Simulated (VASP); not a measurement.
# A VASP study of SrCuSe2 (RPBE + D3(BJ)): structure first, properties next, part 3 of 4

Aim: relax SrCuSe2, then compute properties on the relaxed cell. The cell is invented: it takes the structure of a Materials Project entry for BaCuS2 (space group 119 there), with some of its atoms replaced by other elements, volume scaled by an estimate. It may not be a known or stable phase.

VASP 6.6.1; RPBE with D3(BJ), no spin polarisation; plane waves and PAW (Sr_sv, Se, Cu); invented cell.

Still holding for the runs below: This run has no spin polarisation, although Cu can carry a moment. Its electron count is odd, so without a moment it is a metal by construction.

So far. Step 3 (Rough relaxation of the start cell): It ends with a largest force of 0.021 eV/Å and a pressure of -0.07 GPa. Step 4 (Full relaxation (RPBE + D3(BJ))): It ends with a largest force of 0.006 eV/Å and a pressure of 0.07 GPa. The relaxed cell has a = 3.811, c = 10.267 Å (conventional setting).

## (5) Density, ELF and potential (RPBE + D3(BJ))

A single point on the relaxed cell gives a clean self-consistent state, with density, ELF and potential written out.

Input file INCAR:

```
SYSTEM = SrCuSe2
PREC = Accurate
ENCUT = 400
EDIFF = 1E-06
NELM = 100
ISMEAR = 0
SIGMA = 0.05
LREAL = .FALSE.
ALGO = Normal
GGA = RP
IVDW = 12
NBANDS = 22
LORBIT = 11
LWAVE = .FALSE.
LCHARG = .TRUE.
ISIF = 2
LELF = .TRUE.
LVHAR = .TRUE.
```

Input file POSCAR:

```
SrCuSe2
1.0
   -1.9055426902      1.9055426902      5.1337452536
    1.9055426902     -1.9055426902      5.1337452536
    1.9055426902      1.9055426902     -5.1337452536
Sr Se Cu
1 2 1
Direct
    0.0000000000      0.0000000000      0.0000000000
    0.6326392083      0.6326392083      0.0000000000
    0.3673607917      0.3673607917      0.0000000000
    0.7500000000      0.2500000000      0.5000000000
```

Input file KPOINTS:

```
Automatic mesh
0
Gamma
10 10 10
0 0 0
```

The projector-augmented-wave data sets are Sr_sv, Se and Cu (PBE family, release 64).

Run with:

```sh
> mpirun -np 2 vasp_std
```

What it wrote:

```text
[banner, memory and clock lines left out]
running    2 mpi-ranks, on    1 nodes
 distrk:  each k-point on    2 cores,    1 groups
 distr:  one band on    1 cores,    2 groups

 POSCAR found type information on POSCAR SrSeCu
 POSCAR found :  3 types and       4 ions
 [... a notice as in an earlier step ...]

 LDA part: xc-table for (Slater+PW92), standard interpolation
 POSCAR, INCAR and KPOINTS ok, starting setup
 FFT: planning ... GRIDC
 FFT: planning ... GRID_SOFT
 FFT: planning ... GRID
 WAVECAR not read
 entering main loop
       N       E                     dE             d eps       ncg     rms          rms(c)
DAV:   1     0.232013529756E+03    0.23201E+03   -0.12678E+04  4494   0.134E+03
DAV:   2     0.520531461180E+01   -0.22681E+03   -0.21432E+03  4692   0.329E+02
DAV:   3    -0.145190616540E+02   -0.19724E+02   -0.18754E+02  5894   0.962E+01
DAV:   4    -0.154687976852E+02   -0.94974E+00   -0.94385E+00  7208   0.188E+01
DAV:   5    -0.155026217225E+02   -0.33824E-01   -0.33791E-01  6280   0.295E+00    0.301E+01
DAV:   6    -0.176762587245E+02   -0.21736E+01   -0.56117E+01  5554   0.196E+02    0.174E+01
DAV:   7    -0.131286870009E+02    0.45476E+01   -0.18330E+01  5250   0.104E+02    0.893E+00
DAV:   8    -0.136814087243E+02   -0.55272E+00   -0.48691E+00  7248   0.526E+01    0.648E+00
DAV:   9    -0.132983534443E+02    0.38306E+00   -0.30028E+00  6342   0.534E+01    0.164E+00
DAV:  10    -0.132681687031E+02    0.30185E-01   -0.24279E-01  7074   0.131E+01    0.437E-01
DAV:  11    -0.132677635935E+02    0.40511E-03   -0.21764E-02  7222   0.169E+00    0.353E-01
DAV:  12    -0.132672333915E+02    0.53020E-03   -0.49395E-03  7238   0.227E+00    0.184E-01
DAV:  13    -0.132674051831E+02   -0.17179E-03   -0.12811E-03  7088   0.300E-01    0.199E-01
DAV:  14    -0.132672730730E+02    0.13211E-03   -0.15175E-04  7332   0.387E-01    0.130E-01
DAV:  15    -0.132672170081E+02    0.56065E-04   -0.11701E-04  7250   0.212E-01    0.726E-02
DAV:  16    -0.132672081514E+02    0.88567E-05   -0.41755E-05  7336   0.130E-01    0.270E-02
DAV:  17    -0.132672073473E+02    0.80406E-06   -0.40210E-06  5532   0.312E-02
   1 F= -.23151977E+02 E0= -.23150594E+02  d E =-.276565E-02
```

It took 97 s on 2 MPI ranks of AMD EPYC 9R45, shared host; peak memory 0.48 GiB.

Parts of OUTCAR (step 5):

```text
  LATTYP: Found a body centered tetragonal cell.
 ALAT       =     3.8110853804
 C/A-ratio  =     2.6941119084

The static configuration has the point symmetry D_2d.

 Found    102 irreducible k-points:

   ENCUT  =  400.0 eV  29.40 Ry    5.42 a.u.   9.46  9.46  9.46*2*pi/ulx,y,z

   NELECT =      33.0000    total number of electrons

 E-fermi :   5.9758

 k-point     1 :       0.0000    0.0000    0.0000
  band No.  band energies     occupation
    ...
     12       2.7325      2.00000
     13       3.4053      2.00000
     14       3.4053      2.00000
     15       5.4739      2.00000
     16       5.4739      2.00000
     17       6.7124      0.00000
     18       7.7604      0.00000
     19       9.2113      0.00000
     20      10.7747      0.00000
     21      11.1602      0.00000
    ...

 k-point     2 :       0.1000    0.0000    0.0000
  band No.  band energies     occupation
    ...
     12       2.6982      2.00000
     13       3.2310      2.00000
     14       3.5531      2.00000
     15       4.9728      2.00000
     16       5.3654      2.00000
     17       7.1527      0.00000
     18       7.6134      0.00000
     19       9.6896      0.00000
     20      11.0499      0.00000
     21      11.3433      0.00000
    ...

 Edisp (eV)   -9.88477

  Total      -0.04417    -0.04417    -0.05646     0.00000     0.00000     0.00000
  in kB      -0.94907    -0.94907    -1.21316     0.00000     0.00000     0.00000
  external pressure =       -1.04 kB  Pullay stress =        0.00 kB

 POSITION                                       TOTAL-FORCE (eV/Angst)
 -----------------------------------------------------------------------------------
      0.00000      0.00000      0.00000        -0.000000     -0.000000     -0.000000
      0.00000      0.00000      6.49562         0.000000      0.000000      0.006224
      0.00000      0.00000      3.77187        -0.000000     -0.000000     -0.006224
      0.00000      1.90554      2.56687        -0.000000     -0.000000      0.000000
 -----------------------------------------------------------------------------------
    total drift:                                0.000001     -0.000001     -0.000000

  FREE ENERGIE OF THE ION-ELECTRON SYSTEM (eV)
  ---------------------------------------------------
  free  energy   TOTEN  =       -23.1519766539 eV

  energy  without entropy=      -23.1492110059  energy(sigma->0) =      -23.15059383

 total charge
# of ion       s       p       d       tot
------------------------------------------
    1        2.016   5.826   0.320   8.161
    2        1.456   2.466   0.067   3.990
    3        1.456   2.466   0.067   3.990
    4        0.471   0.549   9.218  10.238
--------------------------------------------------
tot          5.399  11.307   9.672  26.378

[... 4 parts as in an earlier step ...]

[... 7 further parts left out ...]
```

Numbers from this step:

| Quantity | Value |
| --- | --- |
| SCF cycles | 17 |
| pressure | -0.1037 GPa |

Valence electrons inside each PAW sphere by angular momentum. Sphere charges, by row:

```csv
atom,s (e),p (e),d (e),tot (e)
Sr1,2.016,5.826,0.32,8.161
Se2,1.456,2.466,0.067,3.99
Se3,1.456,2.466,0.067,3.99
Cu4,0.471,0.549,9.218,10.24
```

ELF in the ab plane of the cell as run, not the conventional one, at fractional z = 0.000, with atoms of Sr and Se within 0.2 Å of it. It is the smooth field of the valence electrons, not physical close to the nuclei.

Ten even steps from '_' (0.05) to '@' (0.86), each cell a mean:
```
**##@@**__..----::::..____--%%%%
@@@@@@##..::**##**++--::____==%%
##%%%%++..::%%@@@@%%##++::____--
..----::__::%%@@@@@@@@%%++::____
____..____..**@@@@####%%%%++::__
..--++**++----##@@**==##@@##--..
::++%%@@@@##====##%%**##@@%%++::
::==%%@@@@@@%%++==##@@@@@@@@**::
..--##@@@@%%%%%%++==##@@@@@@##--
..::**%%%%++**%%%%==--**%%%%**--
....==##%%##++%%@@##--..::::::..
____::++%%%%%%@@@@@@++____....__
::____::++##%%@@@@@@**__::++##**
%%==____::==**##%%%%++..--%%@@@@
%%@@==____..::--==++--__--%%@@##
**%%%%::__......::::..__..##@@**
```
Columns run along a (5.8 Å), rows up along b (5.8 Å). Atoms in or near the plane, at fractional coordinates: Sr at (0.00, 0.00), Se at (0.63, 0.63), Se at (0.37, 0.37).

Electrostatic potential energy in the ab plane of the cell as run, not the conventional one, at fractional z = 0.000, with atoms of Sr and Se within 0.2 Å of it. With pseudopotentials it is smooth inside the atoms' cores, unlike the true potential.

Values in eV, 16 rows by 16 columns, each cell a mean:
```
-28 -25 -17 -10  -3   1   1   1   1   2   2   2  -1  -6 -14 -22
-20 -21 -17 -11  -4   0   0  -1  -2   0   1   2   1  -2  -7 -14
-11 -14 -13 -10  -4  -1  -2  -7 -14 -12  -4   1   2   1  -2  -6
 -4  -6  -7  -6  -3  -1  -3 -18 -40 -43 -30  -8   0   2   1  -1
  0  -1  -2  -2  -1   0  -2 -20 -46 -42 -44 -36  -8   1   2   2
  2   1   0  -1  -1   0   0  -9 -39 -36 -18 -44 -30  -4   1   2
  2   1  -2  -6  -9  -5  -2  -2 -18 -43 -36 -42 -43 -12   0   2
  1   0  -4 -21 -37 -34 -17  -4  -4 -18 -39 -46 -40 -14  -2   1
  2   1  -4 -28 -49 -43 -43 -22  -4  -2  -9 -20 -18  -7  -1   1
  2   2  -1 -19 -46 -27 -30 -43 -17  -2   0  -2  -3  -2   0   2
  2   2   1  -5 -32 -43 -27 -43 -34  -5   0   0  -1  -1   0   1
  0   1   2   1  -7 -32 -46 -49 -37  -9  -1  -1  -3  -4  -4  -3
 -6  -2   1   2   1  -5 -19 -28 -21  -6  -1  -2  -6 -10 -11 -10
-14  -8  -2   1   2   1  -1  -4  -4  -2   0  -2  -7 -13 -17 -17
-22 -15  -8  -2   1   2   2   1   0   1   1  -1  -6 -14 -21 -25
-29 -22 -14  -6   0   2   2   2   1   2   2   0  -4 -11 -20 -28
```
Columns run along a (5.8 Å; values clipped at the 3rd and 97th percentile), rows up along b (5.8 Å). Atoms in or near the plane, at fractional coordinates: Sr at (0.00, 0.00), Se at (0.63, 0.63), Se at (0.37, 0.37).

Valence density in the ab plane of the cell as run, not the conventional one, at fractional z = 0.000, with atoms of Sr and Se within 0.2 Å of it. It is the smooth field of the valence electrons, not physical close to the nuclei.

Ten even steps from '_' (-0.2 e/Å³) to '@' (3.3 e/Å³), each cell a mean:
```
@@@@++::______....________..--##
**##++::..__..........______..--
::----::......::::::....______..
__......__....::::::::....______
____________..::::....::....____
____............::..__..::....__
__......::......::::....::::..__
__....::::::::....::::::::::....
__....::::::::::......::::::....
____..::::____::::............__
____....::..__::::....__....____
______....::::::::::..____....__
..______....::::::....__..::::::
--..______............__..--++++
##==..________......____..--##@@
@@##--..__________________::**@@
```
Columns run along a (5.8 Å), rows up along b (5.8 Å). Atoms in or near the plane, at fractional coordinates: Sr at (0.00, 0.00), Se at (0.63, 0.63), Se at (0.37, 0.37).

In this run the pressure is -0.10 GPa, small enough to go on.

## (6) Band structure (RPBE + D3(BJ))

The mesh alone shows little of the dispersion and can miss band extrema, so KPOINTS_OPT adds a path through the symmetry points after the self-consistent cycle.

Input file INCAR:

```
SYSTEM = SrCuSe2
PREC = Accurate
ENCUT = 400
EDIFF = 1E-06
NELM = 100
ISMEAR = 0
SIGMA = 0.05
LREAL = .FALSE.
ALGO = Normal
GGA = RP
IVDW = 12
NBANDS = 30
LORBIT = 11
LWAVE = .FALSE.
LCHARG = .FALSE.
KPAR = 2
```

POSCAR is that of step 5.

KPOINTS is that of step 5.

Input file KPOINTS_OPT:

```
Line mode
16
Line-mode
Reciprocal
  0.00000000   0.00000000   0.00000000 GAMMA
  0.00000000   0.00000000   0.50000000 X

  0.00000000   0.00000000   0.50000000 X
 -0.06888723   0.06888723   0.50000000 Y

 -0.06888723   0.06888723   0.50000000 Y
 -0.28444362   0.28444362   0.28444362 S

 -0.28444362   0.28444362   0.28444362 S
  0.00000000   0.00000000   0.00000000 GAMMA

  0.00000000   0.00000000   0.00000000 GAMMA
  0.50000000   0.50000000  -0.50000000 Z

  0.50000000   0.50000000  -0.50000000 Z
  0.28444362   0.71555638  -0.28444362 S1

  0.28444362   0.71555638  -0.28444362 S1
  0.00000000   0.50000000   0.00000000 N

  0.00000000   0.50000000   0.00000000 N
  0.25000000   0.25000000   0.25000000 P

  0.25000000   0.25000000   0.25000000 P
  0.50000000   0.50000000  -0.06888723 Y1

  0.50000000   0.50000000  -0.06888723 Y1
  0.50000000   0.50000000  -0.50000000 Z

  0.00000000   0.00000000   0.50000000 X
  0.25000000   0.25000000   0.25000000 P
```

Run with:

```sh
> mpirun -np 2 vasp_std
```

What it wrote:

```text
[... set-up lines as in an earlier step ...]
 entering main loop
       N       E                     dE             d eps       ncg     rms          rms(c)
DAV:   1     0.219064642258E+03    0.21906E+03   -0.11877E+04  6160   0.983E+02
DAV:   2     0.297048222745E+01   -0.21609E+03   -0.19599E+03  6694   0.263E+02
DAV:   3    -0.148127736235E+02   -0.17783E+02   -0.17021E+02  7886   0.752E+01
DAV:   4    -0.154887175262E+02   -0.67594E+00   -0.67101E+00  9568   0.126E+01
DAV:   5    -0.155029223956E+02   -0.14205E-01   -0.14198E-01  7590   0.160E+00    0.301E+01
DAV:   6    -0.178739682038E+02   -0.23710E+01   -0.34949E+01  7310   0.144E+02    0.169E+01
DAV:   7    -0.131966019615E+02    0.46774E+01   -0.13852E+01  7610   0.771E+01    0.938E+00
DAV:   8    -0.137337372179E+02   -0.53714E+00   -0.28810E+00  9640   0.387E+01    0.625E+00
DAV:   9    -0.133208882324E+02    0.41285E+00   -0.21641E+00  7984   0.419E+01    0.184E+00
DAV:  10    -0.132705475760E+02    0.50341E-01   -0.19128E-01  9224   0.104E+01    0.579E-01
DAV:  11    -0.132684159623E+02    0.21316E-02   -0.21486E-02  9848   0.174E+00    0.382E-01
DAV:  12    -0.132671647843E+02    0.12512E-02   -0.32865E-03 10240   0.164E+00    0.158E-01
DAV:  13    -0.132673532886E+02   -0.18850E-03   -0.17031E-03  9968   0.697E-01    0.180E-01
DAV:  14    -0.132672507172E+02    0.10257E-03   -0.19856E-04  9260   0.289E-01    0.128E-01
DAV:  15    -0.132672228300E+02    0.27887E-04   -0.43851E-05  9770   0.984E-02    0.836E-02
DAV:  16    -0.132672167200E+02    0.61099E-05   -0.99294E-06  9676   0.359E-02    0.448E-02
DAV:  17    -0.132672076322E+02    0.90878E-05   -0.72003E-06  8422   0.961E-02    0.216E-02
DAV:  18    -0.132672068459E+02    0.78631E-06   -0.56315E-06  9136   0.310E-02
   1 F= -.23151976E+02 E0= -.23150593E+02  d E =-.276572E-02
 Start KPOINTS_OPT (optional k-point list driver)
k-point batch [1-102\176]
       N       E                     dE             ncg
DAV:   1     0.132371424010E+05   -0.52000E+05     6192
DAV:   2    -0.845754882853E+04   -0.21695E+05     6708
DAV:   3    -0.103052332359E+05   -0.18477E+04     7646
DAV:   4    -0.103728636129E+05   -0.67630E+02     9456
DAV:   5    -0.103746402241E+05   -0.17766E+01     7854
DAV:   6    -0.103747048744E+05   -0.64650E-01     9272
DAV:   7    -0.103747063603E+05   -0.14859E-02     7986
DAV:   8    -0.103747063802E+05   -0.19946E-04     6858
DAV:   9    -0.103747063809E+05   -0.62280E-06     4888
k-point batch [103-176\176]
       N       E                     dE             ncg
DAV:   1     0.265258494687E+05   -0.59604E+05     4460
DAV:   2     0.108230589869E+05   -0.15703E+05     4810
DAV:   3     0.952288257166E+04   -0.13002E+04     5654
DAV:   4     0.947527922176E+04   -0.47603E+02     7116
DAV:   5     0.947431764024E+04   -0.96158E+00     5498
DAV:   6     0.947428349093E+04   -0.34149E-01     6898
DAV:   7     0.947428265889E+04   -0.83204E-03     5430
DAV:   8     0.947428264633E+04   -0.12565E-04     4966
DAV:   9     0.947428264594E+04   -0.39188E-06     3492
```

The job ended after 3.7 min (2 MPI ranks; peak memory 0.81 GiB; 7.4 min of CPU time).

Parts of OUTCAR (step 6):

```text
   k-points           NKPTS =    102   k-points in BZ     NKDIM =    102   number of bands    NBANDS=     30

   NELECT =      33.0000    total number of electrons

 E-fermi :   5.9758

 k-point     1 :       0.0000    0.0000    0.0000
  band No.  band energies     occupation
    ...
     12       2.7317      2.00000
     13       3.4053      2.00000
     14       3.4053      2.00000
     15       5.4739      2.00000
     16       5.4739      2.00000
     17       6.7126      0.00000
     18       7.7604      0.00000
     19       9.2114      0.00000
     20      10.7749      0.00000
     21      11.1604      0.00000
    ...

 Edisp (eV)   -9.88477

  Total      -0.02336    -0.02336    -0.03702     0.00000    -0.00000     0.00000
  in kB      -0.50201    -0.50201    -0.79543     0.00000    -0.00000     0.00000
  external pressure =       -0.60 kB  Pullay stress =        0.00 kB

 POSITION                                       TOTAL-FORCE (eV/Angst)
 -----------------------------------------------------------------------------------
      0.00000      0.00000      0.00000        -0.000000      0.000000      0.000000
      0.00000      0.00000      6.49562         0.000000     -0.000000      0.006429
      0.00000      0.00000      3.77187         0.000000     -0.000000     -0.006429
      0.00000      1.90554      2.56687        -0.000000      0.000000     -0.000000
 -----------------------------------------------------------------------------------
    total drift:                                0.000001     -0.000001     -0.000000

  FREE ENERGIE OF THE ION-ELECTRON SYSTEM (eV)
  ---------------------------------------------------
  free  energy   TOTEN  =       -23.1519761525 eV

  energy  without entropy=      -23.1492104361  energy(sigma->0) =      -23.15059329

[... 8 parts as in an earlier step ...]

[... 8 further parts left out ...]
```

Spin-orbit coupling is off here; it would split degenerate levels.

Numbers from this step:

```yaml
scf_cycles: 18
bands: 30
pressure: -0.05998 GPa
```

Electronic bands along the path, in eV, zero at the Fermi level; # counts the bands kept:

```csv
point,#8,#9,#10,#11,#12,#13,#14,#15
Γ,-2.57,-0.50,-0.50,0.74,1.78,3.24,4.80,5.18
0.53 of the way,-2.72,-2.04,-1.89,1.01,3.62,4.17,4.62,4.96
X,-2.80,-2.69,-2.14,-0.87,3.38,4.64,6.48,7.04
0.47 of the way,-2.78,-2.69,-2.14,-0.87,3.41,4.63,6.50,7.05
Y,-2.72,-2.65,-2.12,-0.88,3.50,4.58,6.54,6.86
0.47 of the way,-2.66,-2.12,-1.65,-0.36,3.09,4.05,5.29,5.76
S,-2.10,-2.02,-0.27,0.30,2.38,3.11,4.10,4.63
0.47 of the way,-2.24,-1.58,-1.30,1.10,2.67,4.28,4.79,5.57
Γ,-2.57,-0.50,-0.50,0.74,1.78,3.24,4.80,5.18
0.47 of the way,-2.61,-0.24,-0.24,0.57,0.85,3.42,4.58,5.19
Z,-1.63,-1.61,0.11,0.11,0.99,2.00,5.20,5.47
0.47 of the way,-1.99,-1.46,-0.15,0.12,1.78,3.18,3.59,4.35
S1,-2.10,-2.02,-0.27,0.30,2.38,3.11,4.10,4.63
0.47 of the way,-1.95,-1.93,-0.44,0.05,2.71,3.33,4.10,4.91
N,-1.87,-1.71,-0.56,-0.29,2.80,3.84,4.05,5.17
0.47 of the way,-2.38,-2.18,-1.76,-0.44,4.02,4.62,4.78,5.29
P,-2.75,-2.73,-2.14,-1.14,4.56,4.95,5.42,5.97
0.47 of the way,-2.76,-2.71,-2.14,-1.00,3.89,4.78,6.12,6.31
Y1,-2.72,-2.65,-2.12,-0.88,3.50,4.58,6.54,6.86
0.47 of the way,-1.97,-1.81,-1.41,-0.17,2.70,3.29,4.72,5.71
Z,-1.63,-1.61,0.11,0.11,0.99,2.00,5.20,5.47
jump to X,-2.80,-2.69,-2.14,-0.87,3.38,4.64,6.48,7.04
0.53 of the way,-2.78,-2.70,-2.14,-1.02,3.87,4.79,6.22,6.24
P,-2.75,-2.73,-2.14,-1.14,4.56,4.95,5.42,5.97
```

Of the projections kept (Sr, Se, Cu), the largest for each band there; the rest of the weight can lie on other orbitals:

```csv
point,#8,#9,#10,#11,#12,#13,#14,#15
Γ,Se 0.67,Se 0.54,Se 0.54,Sr 0.72,Se 0.64,Se 0.46,Se 0.43,Sr 0.88
X,Cu 0.55,Se 0.50,Cu 0.77,Se 0.83,Sr 0.44,Cu 0.42,Sr 0.72,Se 0.53
Y,Cu 0.80,Se 0.65,Cu 0.76,Se 0.79,Sr 0.47,Cu 0.39,Sr 0.66,Sr 0.72
S,Cu 0.65,Cu 0.55,Se 0.62,Se 0.69,Sr 0.57,Cu 0.38,Sr 0.65,Sr 0.51
Γ,Se 0.67,Se 0.54,Se 0.54,Sr 0.72,Se 0.64,Se 0.46,Se 0.43,Sr 0.88
Z,Cu 0.64,Se 0.52,Se 0.53,Se 0.53,Sr 0.56,Cu 0.45,Sr 0.90,Sr 0.64
```

There is no gap at this level.

(Continued in part 4 of 4.)

[Lines on the potential files, build, host, timing and source positions are cut from VASP's logs without a mark.]

[Logs are printed without paths, hosts, clocks, repeated set-up lines and the standing remarks that a program may print on its own settings, such as how far it seeks lower states.]

[Hosts, paths, dates, database ids (printed as entryN), source tags and the programs' standing remarks are cut or masked in the printed files.]

[A measured line is paired with the nearest computed mode of its activity, which favours agreement.]

[In band tables of VASP the shares of atoms and orbitals are scaled to a sum of 1 inside the atoms' spheres.]
